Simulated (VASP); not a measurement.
# Fe2O3 (C2/c) in VASP: single point with PBEsol+U

Aim: the single point of Fe2O3 with PBEsol+U.

Everything below comes from runs of VASP 6.6.1. Logs are shortened: lines on timing, memory, paths and dates and some standing lists are left out, and cuts for length are marked.

### 1 The cell of the first run

It takes space group C2/c (No. 15, monoclinic). The conventional cell has a = 8.723 Å, b = 5.036 Å, c = 5.428 Å, α = 90.00°, β = 122.38°, γ = 90.00°. Within 2.6 Å of Fe (site symmetry 1) lie 6 O at 1.93 to 2.13 Å. Within 3.1 Å of O (site symmetry 2) lie 4 Fe at 1.94 to 2.13 Å and 12 O at 2.68 to 3.06 Å. Within 3.1 Å of O (site symmetry 1) lie 4 Fe at 1.93 to 2.11 Å and 12 O at 2.61 to 3.07 Å.

### 2 Single point, PBEsol+U, collinear spin, ferromagnetic start

INCAR reads:

```
PREC     = Accurate       # precision mode
ENCUT    = 520            # plane-wave cutoff, eV
EDIFF    = 1E-6           # SCF threshold, eV
ISMEAR   = -1             # smearing method
SIGMA    = 0.05           # smearing width, eV
LREAL    = F              # projectors in reciprocal space
LASPH    = T              # aspherical terms in the spheres
NELM     = 150            # most SCF steps
ALGO     = Normal         # electronic algorithm
ISIF     = 2              # what is computed and relaxed
LWAVE    = F              # write WAVECAR
LCHARG   = F              # write CHGCAR
ISPIN    = 2              # spin polarisation
MAGMOM   = 4 4 4 4 0 0 0 0 0 0 # initial moments
LORBIT   = 11             # projections on sites
LMAXMIX  = 4              # l up to which the mixer works
LDAU     = T              # DFT+U
LDAUTYPE = 2            
LDAUL    = 2 -1           # shell
LDAUU    = 2.25 0         # U, eV
LDAUJ    = 0 0          
LDAUPRINT= 1            
GGA      = PS             # functional
NBANDS   = 49             # bands
```

KPOINTS reads:

```
Automatic mesh
0
Gamma
  5 5 4
```

POSCAR reads:

```
Fe2O3
1.0
    4.3615533019     -2.5177700000      0.0000000000
    4.3615533019      2.5177700000      0.0000000000
   -2.9062744645      0.0000000000      4.5838597777
Fe O
4 6
Direct
    0.3552700000      0.8552700000      0.5658100000
    0.1447300000      0.6447300000      0.9341900000
    0.6447300000      0.1447300000      0.4341900000
    0.8552700000      0.3552700000      0.0658100000
    0.5590000000      0.4410000000      0.2500000000
    0.4410000000      0.5590000000      0.7500000000
    0.9450000000      0.7570000000      0.2520000000
    0.2430000000      0.0550000000      0.2480000000
    0.0550000000      0.2430000000      0.7480000000
    0.7570000000      0.9450000000      0.7520000000
```

Potentials or basis: VASP PAW PBE potentials, release 64 (Fe, O).

Command:

```
$ cat potpaw_PBE.64/Fe/POTCAR potpaw_PBE.64/O/POTCAR > POTCAR
$ mpirun -np 1 vasp_std > vasp.out
```

OUTCAR:

```text
PREC = Accurate
   ENCUT = 520
   EDIFF = 1E-6
   ISMEAR = -1
   LREAL = F
   LASPH = T
   NELM = 150
   ISIF = 2
   ISPIN = 2
   LORBIT = 11
   GGA = PS

 ion  position               nearest neighbor table
   1  0.355  0.855  0.566-   9 1.93   6 1.94  10 1.98   7 2.10   8 2.11   5 2.13   2 2.90   3 2.97
                             3 2.97   3 2.97
   2  0.145  0.645  0.934-  10 1.93   6 1.94   9 1.98   8 2.10   7 2.11   5 2.13   1 2.90   4 2.97
                             4 2.97   4 2.97
   3  0.645  0.145  0.434-   7 1.93   5 1.94   8 1.98   9 2.10  10 2.11   6 2.13   4 2.90   1 2.97
                             1 2.97   1 2.97
   4  0.855  0.355  0.066-   8 1.93   5 1.94   7 1.98  10 2.10   9 2.11   6 2.13   3 2.90   2 2.97
                             2 2.97   2 2.97
   5  0.559  0.441  0.250-   3 1.94   4 1.94   1 2.13   2 2.13
   6  0.441  0.559  0.750-   1 1.94   2 1.94   3 2.13   4 2.13
   7  0.945  0.757  0.252-   3 1.93   4 1.98   1 2.10   2 2.11
   8  0.243  0.055  0.248-   4 1.93   3 1.98   2 2.10   1 2.11
   9  0.055  0.243  0.748-   1 1.93   2 1.98   3 2.10   4 2.11
  10  0.757  0.945  0.752-   2 1.93   1 1.98   4 2.10   3 2.11

  LATTYP: Found a base centered monoclinic cell.
 ALAT       =     8.7231066038
 B/A-ratio  =     0.5772645261
 C/A-ratio  =     0.6222027639
 COS(beta)  =    -0.5354679852

  Lattice vectors:

 A1 = (   4.3615533019,  -2.5177700000,   0.0000000000)
 A2 = (   4.3615533019,   2.5177700000,   0.0000000000)
 A3 = (  -2.9062744645,   0.0000000000,   4.5838597777)

Analysis of symmetry for initial positions (statically):
=====================================================================
 Subroutine PRICEL returns:
 Original cell was already a primitive cell.

 Routine SETGRP: Setting up the symmetry group for a
 base centered monoclinic supercell.

 Subroutine GETGRP returns: Found  4 space group operations
 (whereof  2 operations were pure point group operations)
 out of a pool of  4 trial point group operations.

The static configuration has the point symmetry S_2 .
 The point group associated with its full space group is C_2h.

Analysis of symmetry for dynamics (positions and initial velocities):
=====================================================================
 Subroutine PRICEL returns:
 Original cell was already a primitive cell.

 Routine SETGRP: Setting up the symmetry group for a
 base centered monoclinic supercell.

 Subroutine GETGRP returns: Found  4 space group operations
 (whereof  2 operations were pure point group operations)
 out of a pool of  4 trial point group operations.

The dynamic configuration has the point symmetry S_2 .
 The point group associated with its full space group is C_2h.

Analysis of structural, dynamic, and magnetic symmetry:
=====================================================================
 Subroutine PRICEL returns:
 Original cell was already a primitive cell.

 Routine SETGRP: Setting up the symmetry group for a
 base centered monoclinic supercell.

 Subroutine GETGRP returns: Found  4 space group operations
 (whereof  2 operations were pure point group operations)
 out of a pool of  4 trial point group operations.

The overall configuration has the point symmetry S_2 .
 The point group associated with its full space group is C_2h.

 Subroutine INISYM returns: Found  4 space group operations
 (whereof  2 operations are pure point group operations),
 and found     1 'primitive' translations

[... 125 lines left out ...]
   ISMEAR =    -1;   SIGMA  =   0.05  broadening in eV -4-tet -1-fermi 0-gaus
   EFERMI_NEDOS =   21; number of points for ismear=-14 and -15
   IALGO  =     38    algorithm
   IMIX   =      4    mixing-type and parameters
     AMIX     =   0.40;   BMIX     =  1.00
     AMIX_MAG =   1.60;   BMIX_MAG =  1.00
  volume/ion in A,a.u.               =      10.07        67.94
  Fermi-wavevector in a.u.,A,eV,Ry     =   1.436387  2.714379 28.071663  2.063209
  Thomas-Fermi vector in A             =   2.555581
   LORBIT       =     11    0 simple, 1 ext, 2 COOP (PROOUT), +10 PAW based schemes
 LDA+U is selected, type is set to LDAUTYPE =  2
   angular momentum for each species LDAUL =     2   -1
   U (eV)           for each species LDAUU =   2.2  0.0
   J (eV)           for each species LDAUJ =   0.0  0.0
   GGA     = PS    functional components
   LHFCALC =     F    Hartree Fock is set to
   AEXX    =    0.0000 exact exchange contribution
   IVDW    =     0    specifies the selected vdW correction
   LEPSILON=     F    determine dielectric tensor
   LRPA    =     F    only Hartree local field effects (RPA)
 spin polarized calculation
  energy-cutoff  :      520.00
  volume of cell :      100.67
 maximum number of plane-waves:      2742
 NGX is ok and might be reduce to    40
   NGX = 19   NGY = 19   NGZ = 21

atom =   1  type =  1  l = 2

 onsite density matrix

spin component  1
[... 116 lines left out ...]
  o =  0.0861  v =  0.0000  0.0000  0.0000  0.0000  0.0000 -0.6371 -0.4561  0.1240  0.3938  0.4643      0.0000  0.0000  0.0000  0.0000  0.0000  0.0000  0.0000  0.0000  0.0000  0.0000
  o =  0.0895  v =  0.0000  0.0000  0.0000  0.0000  0.0000  0.4664 -0.3933 -0.1215 -0.4324  0.6527      0.0000  0.0000  0.0000  0.0000  0.0000  0.0000  0.0000  0.0000  0.0000  0.0000
  o =  0.1028  v =  0.0000  0.0000  0.0000  0.0000  0.0000  0.1323  0.0001  0.9847 -0.1125  0.0142      0.0000  0.0000  0.0000  0.0000  0.0000  0.0000  0.0000  0.0000  0.0000  0.0000
  o =  0.2856  v =  0.0000  0.0000  0.0000  0.0000  0.0000 -0.4945 -0.2918 -0.0148 -0.7520 -0.3234      0.0000  0.0000  0.0000  0.0000  0.0000  0.0000  0.0000  0.0000  0.0000  0.0000
  o =  0.2913  v =  0.0000  0.0000  0.0000  0.0000  0.0000  0.3384 -0.7430 -0.0059  0.2824 -0.5036      0.0000  0.0000  0.0000  0.0000  0.0000  0.0000  0.0000  0.0000  0.0000  0.0000
  o =  0.9752  v =  0.5944  0.4664 -0.1185 -0.4168 -0.4913  0.0000  0.0000  0.0000  0.0000  0.0000      0.0000  0.0000  0.0000  0.0000  0.0000  0.0000  0.0000  0.0000  0.0000  0.0000
  o =  0.9757  v = -0.4707  0.4088  0.2148  0.4421 -0.6081  0.0000  0.0000  0.0000  0.0000  0.0000      0.0000  0.0000  0.0000  0.0000  0.0000  0.0000  0.0000  0.0000  0.0000  0.0000
  o =  0.9770  v =  0.1760 -0.0440  0.9694 -0.1518  0.0662  0.0000  0.0000  0.0000  0.0000  0.0000      0.0000  0.0000  0.0000  0.0000  0.0000  0.0000  0.0000  0.0000  0.0000  0.0000
  o =  1.0365  v =  0.4738  0.4149  0.0098  0.6660  0.3998  0.0000  0.0000  0.0000  0.0000  0.0000      0.0000  0.0000  0.0000  0.0000  0.0000  0.0000  0.0000  0.0000  0.0000  0.0000
  o =  1.0397  v = -0.4119  0.6643  0.0091 -0.4054  0.4740  0.0000  0.0000  0.0000  0.0000  0.0000      0.0000  0.0000  0.0000  0.0000  0.0000  0.0000  0.0000  0.0000  0.0000  0.0000

 number of electron      67.9999996 magnetization      19.9607319

 Free energy of the ion-electron system (eV)
  ---------------------------------------------------
  ext. energy  EPLUGINS =         0.00000000
  ---------------------------------------------------
  free energy    TOTEN  =       -73.63702600 eV

  energy without entropy =      -73.62992005  energy(sigma->0) =      -73.63347302

 E-fermi :   4.2010     XC(G=0): -11.8794

 val. band max:        4.1973270849   @ k =   0.0000   0.0000   0.0000
 cond. band min:       4.3005449971   @ k =  -0.2000   0.4000   0.2500
 fundamental gap:      0.1032179122
 Fermi energy:         4.2009876500

 spin component 1

 k-point     1 :       0.0000    0.0000    0.0000
  band No.  band energies     occupation
      1     -15.5432      1.00000
      2     -13.9765      1.00000
      3     -13.9535      1.00000
      4     -13.9301      1.00000
      5     -13.8868      1.00000
      6     -13.8532      1.00000
[... 2345 lines left out ...]
     45       9.8731      0.00000
     46      13.2822      0.00000

 [... further k-points ...]

 [bands above 46 left out]

------------------------ aborting loop because EDIFF is reached ----------------------------------------

  FORCE on cell =-STRESS in cart. coord.  units (eV):
  Direction    XX          YY          ZZ          XY          YZ          ZX
  --------------------------------------------------------------------------------------
  -------------------------------------------------------------------------------------
  Total        3.0442932      3.3151573      1.2243978      0.0000000      0.0000000     -0.6497490
  in kB       48.4482960     52.7589517     19.4856349      0.0000000      0.0000000    -10.3404069
  external PRESSURE =      40.2309609 kB  Pullay stress =       0.0000000 kB

 VOLUME and BASIS-vectors are now :
 -----------------------------------------------------------------------------
  energy-cutoff  :      520.00
  volume of cell :      100.67
      direct lattice vectors                 reciprocal lattice vectors
     4.361553302 -2.517770000  0.000000000     0.114638058 -0.198588433  0.072683214
     4.361553302  2.517770000  0.000000000     0.114638058  0.198588433  0.072683214
    -2.906274465  0.000000000  4.583859778     0.000000000  0.000000000  0.218156761

 POSITION                                       TOTAL-FORCE (eV/Angst)
 -----------------------------------------------------------------------------------
      3.63544      1.25889      2.59359         0.156409     -0.085288     -0.189661
      0.72826      1.25889      4.28220        -0.156409     -0.085288      0.189661
      2.18140     -1.25889      1.99027        -0.156409      0.085288      0.189661
      5.08857     -1.25889      0.30166         0.156409      0.085288     -0.189661
      3.63498     -0.29710      1.14596        -0.000000      0.302164     -0.000000
      2.18185      0.29710      3.43789        -0.000000     -0.302164     -0.000000
      6.69098     -0.47334      1.15513        -0.334606     -0.334389     -0.311047
      0.57899     -0.47334      1.13680         0.334606     -0.334389      0.311047
     -0.87415      0.47334      3.42873         0.334606      0.334389      0.311047
      5.23785      0.47334      3.44706        -0.334606      0.334389     -0.311047
 -----------------------------------------------------------------------------------
    total drift:                                0.000000      0.000000      0.000000

  FREE ENERGIE OF THE ION-ELECTRON SYSTEM (eV)
  ---------------------------------------------------
  free  energy   TOTEN  =       -73.6370259974 eV

  energy  without entropy=      -73.6299200457  energy(sigma->0) =      -73.63347302

 total charge

# of ion       s       p       d       tot
------------------------------------------
    1        0.387   0.559   5.833   6.780
    2        0.387   0.559   5.833   6.780
    3        0.387   0.559   5.833   6.780
    4        0.387   0.559   5.833   6.780
    5        1.556   3.463   0.000   5.020
    6        1.556   3.463   0.000   5.020
    7        1.557   3.463   0.000   5.019
    8        1.557   3.463   0.000   5.019
    9        1.557   3.463   0.000   5.019
   10        1.557   3.463   0.000   5.019
--------------------------------------------------
tot         10.889  23.013  23.333  57.235

 magnetization (x)

# of ion       s       p       d       tot
------------------------------------------
    1        0.026   0.047   4.145   4.218
    2        0.026   0.047   4.145   4.218
    3        0.026   0.047   4.145   4.218
    4        0.026   0.047   4.145   4.218
    5        0.024   0.386   0.000   0.410
    6        0.024   0.386   0.000   0.410
    7        0.025   0.390   0.000   0.415
    8        0.025   0.390   0.000   0.415
    9        0.025   0.390   0.000   0.415
   10        0.025   0.390   0.000   0.415
--------------------------------------------------
tot          0.251   2.519  16.582  19.351
```

Wall time 3.7 min (1 thread of Intel Xeon 6975P-C (Granite Rapids), shared host); peak memory 0.42 GiB.

Results:

```
Free energy                                           : -73.6370 eV
Pressure                                              : 4.0 GPa
Largest force                                         : 0.566 eV/Å
Band gap on the k mesh                                : 0.10 eV (least direct gap 0.41 eV)
Net moment                                            : 19.96 μB per cell
Site moments                                          : Fe +4.22; O +0.41 μB
Valence electrons inside the program's atomic spheres : Fe 6.78; O 5.02
```

Forces on the atoms (eV/Å):
```
Fe   0.156 -0.085 -0.190
Fe  -0.156 -0.085  0.190
Fe  -0.156  0.085  0.190
Fe   0.156  0.085 -0.190
O    0.000  0.302  0.000
O    0.000 -0.302  0.000
O   -0.335 -0.334 -0.311
O    0.335 -0.334  0.311
O    0.335  0.334  0.311
O   -0.335  0.334 -0.311
```

Stress tensor (GPa, compression positive):
```
 4.84  0.00 -1.03
 0.00  5.28  0.00
-1.03  0.00  1.95
```

Levels at points of the mesh, in eV from the valence-band top:
Spin up:
```
           k point  band 41  band 42  band 43  band 44  band 45  band 46  band 47  band 48
(0.00, 0.00, 0.00)    -0.66    -0.56    -0.04     0.00     3.75     7.59     9.72    10.15
(0.00, 0.00, 0.50)    -0.46    -0.46    -0.45    -0.45     6.34     6.34    10.29    10.29
```
Spin down:
| k point | band 22 | band 23 | band 24 | band 25 | band 26 | band 27 |
| --- | --- | --- | --- | --- | --- | --- |
| (0.00, 0.00, 0.00) | -1.68 | -1.62 | -1.59 | 0.41 | 0.44 | 0.46 |
| (0.00, 0.00, 0.50) | -2.27 | -2.18 | -2.18 | 0.70 | 0.70 | 0.72 |

Eigenvalues of the final occupation matrices:
| site | spin | trace | eigenvalues |
| --- | --- | --- | --- |
| site 1 d | 1 | 5.00 | 0.98 0.98 0.98 1.04 1.04 |
| site 1 d | 2 | 0.86 | 0.09 0.09 0.10 0.29 0.29 |
| site 2 d | 1 | 5.00 | 0.98 0.98 0.98 1.04 1.04 |
| site 2 d | 2 | 0.86 | 0.09 0.09 0.10 0.29 0.29 |
| site 3 d | 1 | 5.00 | 0.98 0.98 0.98 1.04 1.04 |
| site 3 d | 2 | 0.86 | 0.09 0.09 0.10 0.29 0.29 |
| site 4 d | 1 | 5.00 | 0.98 0.98 0.98 1.04 1.04 |
| site 4 d | 2 | 0.86 | 0.09 0.09 0.10 0.29 0.29 |

Caveat: the cell stands under pressure; the PAW data sets were made with another functional, which shifts forces and pressure a little; an odd mesh through Γ misses points on the zone boundary, where band edges can lie; only a ferromagnetic start was run, and an antiferromagnetic order may lie lower in energy. The state reached can hang on the start; a lower one may exist.
